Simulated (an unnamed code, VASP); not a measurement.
**TiCo: VASP beside the unnamed code**

Aim: how closely do two programs agree when they are given the same cell, functional and k mesh? The cell is taken from a series of VASP runs on this material, whose earlier steps may have relaxed, scaled or displaced it; both programs get it as it stands. Other levels of theory on this material are compared in a session of their own.

Program: the unnamed code. Level of theory: plane waves, with VASP 6.6.1 beside it; band structure at PBE. Results are calculated unless marked as measured.

**1. Set-up**

The structure is cubic, space group Pm-3m (No. 221). Conventional cell: a = 2.965 Å, b = 2.965 Å, c = 2.965 Å, α = 90.00°, β = 90.00°, γ = 90.00°. Nearest to Ti lie 8 Co at 2.57 Å. Nearest to Co lie 8 Ti at 2.57 Å. Farther neighbours are not listed.

**2. VASP: band structure, PBE**

With cell and atoms fixed, the geometry can't cause a difference; cores, projectors, grids and the points listed under the comparison can.

Lines of VASP's logs that name or quote its potential files are left out.

The input, INCAR:

```
SYSTEM = TiCo
PREC = Accurate
ENCUT = 400
EDIFF = 1E-06
NELM = 100
ISMEAR = 1
SIGMA = 0.2
LREAL = .FALSE.
ALGO = Normal
GGA = PE
NBANDS = 24
ISPIN = 2
MAGMOM = -0.03 0.28
LASPH = .TRUE.
LMAXMIX = 4
LORBIT = 11
LWAVE = .FALSE.
LCHARG = .FALSE.
KPAR = 4
```

The input, POSCAR:

```
TiCo
1.0
    2.9650556985      0.0000000000      0.0000000000
    0.0000000000      2.9650556985      0.0000000000
    0.0000000000      0.0000000000      2.9650556985
Ti Co
1 1
Direct
    0.0000000000      0.0000000000      0.0000000000
    0.5000000000      0.5000000000      0.5000000000
```

The input, KPOINTS:

```
Automatic mesh
0
Gamma
8 8 8
0 0 0
```

The input, KPOINTS_OPT:

```
Line mode
16
Line-mode
Reciprocal
  0.00000000   0.00000000   0.00000000 GAMMA
  0.00000000   0.50000000   0.00000000 X

  0.00000000   0.50000000   0.00000000 X
  0.50000000   0.50000000   0.00000000 M

  0.50000000   0.50000000   0.00000000 M
  0.00000000   0.00000000   0.00000000 GAMMA

  0.00000000   0.00000000   0.00000000 GAMMA
  0.50000000   0.50000000   0.50000000 R

  0.50000000   0.50000000   0.50000000 R
  0.00000000   0.50000000   0.00000000 X

  0.50000000   0.50000000   0.00000000 M
  0.50000000   0.50000000   0.50000000 R
```

PAW data sets: Ti_sv and Co (PBE family, release 64).

Run with:

```sh
$ mpirun -np 4 vasp_std
```

Numbers of over 12 decimals in the logs are rounded to 6 here.

What it wrote:

```text
[banner, memory and clock lines left out]
running    4 mpi-ranks, on    1 nodes
 distrk:  each k-point on    1 cores,    4 groups
 distr:  one band on    1 cores,    1 groups

 POSCAR found type information on POSCAR TiCo
 POSCAR found :  2 types and       2 ions
 LDA part: xc-table for (Slater+PW92), standard interpolation
 POSCAR, INCAR and KPOINTS ok, starting setup
 FFT: planning ... GRIDC
 FFT: planning ... GRID_SOFT
 FFT: planning ... GRID
 WAVECAR not read
 entering main loop
       N       E                     dE             d eps       ncg     rms          rms(c)
DAV:   1     0.148714190699E+03    0.14871E+03   -0.77874E+03  3480   0.920E+02
DAV:   2    -0.876483759534E+01   -0.15748E+03   -0.14843E+03  3496   0.259E+02
DAV:   3    -0.177091760127E+02   -0.89443E+01   -0.87960E+01  4080   0.674E+01
DAV:   4    -0.179293924302E+02   -0.22022E+00   -0.22002E+00  3864   0.101E+01
DAV:   5    -0.179358262229E+02   -0.64338E-02   -0.64334E-02  4000   0.164E+00    0.133E+01
DAV:   6    -0.160862689230E+02    0.18496E+01   -0.61212E+00  3944   0.322E+01    0.652E+00
DAV:   7    -0.184121760937E+02   -0.23259E+01   -0.17837E+01  4160   0.292E+01    0.231E+01
DAV:   8    -0.156347462785E+02    0.27774E+01   -0.12346E+01  4024   0.231E+01    0.178E+00
DAV:   9    -0.156582065703E+02   -0.23460E-01   -0.18811E-01  4096   0.312E+00    0.197E+00
DAV:  10    -0.156379906653E+02    0.20216E-01   -0.60560E-02  4192   0.224E+00    0.549E-01
DAV:  11    -0.156373029243E+02    0.68774E-03   -0.18600E-03  4248   0.353E-01    0.322E-01
DAV:  12    -0.156368965109E+02    0.40641E-03   -0.53693E-04  4176   0.157E-01    0.184E-01
DAV:  13    -0.156366476874E+02    0.24882E-03   -0.46943E-04  4888   0.127E-01    0.489E-02
DAV:  14    -0.156366464523E+02    0.12351E-05   -0.49471E-05  4544   0.489E-02    0.291E-02
DAV:  15    -0.156366521540E+02   -0.57016E-05   -0.26711E-05  4368   0.376E-02    0.162E-02
DAV:  16    -0.156366580805E+02   -0.59266E-05   -0.18897E-05  4240   0.271E-02    0.161E-02
DAV:  17    -0.156366572325E+02    0.84804E-06   -0.13924E-06  2136   0.971E-03
   1 F= -.15636657E+02 E0= -.15639018E+02  d E =0.708303E-02  mag=     0.0061
 Start KPOINTS_OPT (optional k-point list driver)
k-point batch [1-35\96]
       N       E                     dE             ncg
DAV:   1     0.813324911657E+03   -0.17241E+05     3472
DAV:   2    -0.448318382291E+04   -0.52965E+04     3536
DAV:   3    -0.480205885702E+04   -0.31888E+03     3992
DAV:   4    -0.481032397381E+04   -0.82651E+01     3632
DAV:   5    -0.481058177888E+04   -0.25781E+00     3960
DAV:   6    -0.481059339269E+04   -0.11614E-01     4424
DAV:   7    -0.481059384583E+04   -0.45315E-03     4080
DAV:   8    -0.481059387119E+04   -0.25357E-04     3376
DAV:   9    -0.481059387163E+04   -0.43871E-06     2424
[...]
k-point batch [71-96\96]
       N       E                     dE             ncg
DAV:   1     0.898154204588E+04   -0.20005E+05     2576
DAV:   2     0.512230284706E+04   -0.38592E+04     2768
DAV:   3     0.490161368452E+04   -0.22069E+03     2952
DAV:   4     0.489735036611E+04   -0.42633E+01     2984
DAV:   5     0.489723264804E+04   -0.11772E+00     2952
DAV:   6     0.489722710052E+04   -0.55475E-02     3480
DAV:   7     0.489722690243E+04   -0.19809E-03     3008
DAV:   8     0.489722689297E+04   -0.94587E-05     2456
DAV:   9     0.489722689279E+04   -0.17869E-06     1792
```

Parts of OUTCAR (step 2):

```text
ion  position               nearest neighbor table
   1  0.000  0.000  0.000-   2 2.57   2 2.57   2 2.57   2 2.57   2 2.57   2 2.57   2 2.57   2 2.57

  LATTYP: Found a simple cubic cell.
 ALAT       =     2.9650556985

 Subroutine GETGRP returns: Found 48 space group operations
 (whereof 48 operations were pure point group operations)

The static configuration has the point symmetry O_h .

 Found     35 irreducible k-points:

   k-points           NKPTS =     35   k-points in BZ     NKDIM =     35   number of bands    NBANDS=     24

   dimension x,y,z NGX =    20 NGY =   20 NGZ =   20
   dimension x,y,z NGXF=    40 NGYF=   40 NGZF=   40

   ENCUT  =  400.0 eV  29.40 Ry    5.42 a.u.   4.84  4.84  4.84*2*pi/ulx,y,z

   NELECT =      21.0000    total number of electrons

 k-points in reciprocal lattice and weights: Automatic mesh
   0.00000000  0.00000000  0.00000000       0.002
   0.12500000  0.00000000  0.00000000       0.012
   0.25000000  0.00000000  0.00000000       0.012
   0.37500000  0.00000000  0.00000000       0.012
   0.50000000  0.00000000  0.00000000       0.006
   0.12500000  0.12500000  0.00000000       0.023
   0.25000000  0.12500000  0.00000000       0.047
   0.37500000  0.12500000  0.00000000       0.047
   0.50000000  0.12500000  0.00000000       0.023
[...]
0.50000000  0.50000000  0.37500000       0.012
   0.50000000  0.50000000  0.50000000       0.002

 average (electrostatic) potential at core
       1 -71.0340       2 -78.4006

 E-fermi :  10.1765

 spin component 1
 k-point     1 :       0.0000    0.0000    0.0000
  band No.  band energies     occupation
    ...
      6       6.3277      1.00000
      7       6.3277      1.00000
      8       8.6898      1.00000
      9       8.6898      1.00000
     10       8.6898      1.00000
     11      10.9594     -0.00000
     12      10.9594     -0.00000
     13      12.9403     -0.00000
     14      12.9403     -0.00000
     15      12.9403     -0.00000
    ...

 k-point     2 :       0.1250    0.0000    0.0000
  band No.  band energies     occupation
    ...
      6       6.4687      1.00000
      7       6.4687      1.00000
      8       8.6690      1.00000
      9       8.6690      1.00000
     10       8.7458      1.00000
     11      10.7971     -0.00005
     12      11.0171     -0.00000
     13      12.5361     -0.00000
     14      12.5361     -0.00000
     15      12.8708     -0.00000
    ...

 k-point     3 :       0.2500    0.0000    0.0000
  band No.  band energies     occupation
    ...
      6       6.7730      1.00000
      7       6.8666      1.00000
      8       8.6301      1.00000
      9       8.6301      1.00000
     10       8.8895      1.00000
     11      10.3439      0.00106
     12      11.0581     -0.00000
     13      11.7381     -0.00000
     14      11.7381     -0.00000
     15      12.6945     -0.00000
    ...

 k-point     4 :       0.3750    0.0000    0.0000
  band No.  band energies     occupation
    ...
      7       7.4193      1.00000
      8       8.6107      1.00000
      9       8.6107      1.00000
     10       9.0481      1.00000
     11       9.7303      1.00354
     12      10.6965     -0.00073
     13      11.0737     -0.00000
     14      11.0737     -0.00000
     15      12.5035     -0.00000
     16      14.4145      0.00000
    ...

 k-point     5 :       0.5000    0.0000    0.0000
  band No.  band energies     occupation
    ...
      7       7.7687      1.00000
      8       8.6107      1.00000
      9       8.6107      1.00000
     10       9.1190      1.00000
     11       9.3542      1.00000
     12      10.3048      0.06218
     13      10.8191     -0.00003
     14      10.8191     -0.00003
     15      12.4189     -0.00000
     16      14.1121     -0.00000
    ...

 k-point     6 :       0.1250    0.1250    0.0000
  band No.  band energies     occupation
    ...
      6       6.5855      1.00000
      7       6.6219      1.00000
      8       8.5493      1.00000
      9       8.6283      1.00000
     10       8.8614      1.00000
     11      10.7949     -0.00006
     12      10.9795     -0.00000
     13      12.1306     -0.00000
     14      12.1888     -0.00000
     15      12.8948     -0.00000
    ...

  Total       -0.0096952     -0.0096952     -0.0096952      0.0000000     -0.0000000      0.0000000
  in kB       -0.5958934     -0.5958934     -0.5958934      0.0000000     -0.0000000      0.0000000
  external PRESSURE =      -0.5958934 kB  Pullay stress =       0.0000000 kB

  energy-cutoff  :      400.00
  volume of cell :       26.07
      direct lattice vectors                 reciprocal lattice vectors
     2.965055699  0.000000000  0.000000000     0.337261793  0.000000000  0.000000000
     0.000000000  2.965055699  0.000000000     0.000000000  0.337261793  0.000000000
     0.000000000  0.000000000  2.965055699     0.000000000  0.000000000  0.337261793

 POSITION                                       TOTAL-FORCE (eV/Angst)
 -----------------------------------------------------------------------------------
      0.00000      0.00000      0.00000         0.000000      0.000000      0.000000
      1.48253      1.48253      1.48253         0.000000      0.000000      0.000000
 -----------------------------------------------------------------------------------
    total drift:                               -0.000000      0.000000      0.000000

  FREE ENERGIE OF THE ION-ELECTRON SYSTEM (eV)
  ---------------------------------------------------
  free  energy   TOTEN  =       -15.6366572325 eV

  energy  without entropy=      -15.6437402663  energy(sigma->0) =      -15.63901824

 total charge
# of ion       s       p       d       tot
------------------------------------------
    1        2.248   6.188   1.867  10.303
    2        0.531   0.455   7.354   8.340
--------------------------------------------------
tot          2.779   6.643   9.221  18.643

 magnetization (x)
# of ion       s       p       d       tot
------------------------------------------
    1       -0.000  -0.000  -0.003  -0.004
    2        0.001  -0.000   0.016   0.016
--------------------------------------------------
tot          0.000  -0.001   0.013   0.012

[... 6 further parts left out ...]
```

The run ends at a pressure of -0.06 GPa.

[end of part 1 of 2]

[Lines on the potential files, build, host, timing and source positions are cut from VASP's logs without a mark.]

[Logs are printed without paths, hosts, clocks, repeated set-up lines and the standing remarks that a program may print on its own settings, such as how far it seeks lower states.]

[Hosts, paths, dates, database ids (printed as entryN), source tags and the programs' standing remarks are cut or masked in the printed files.]
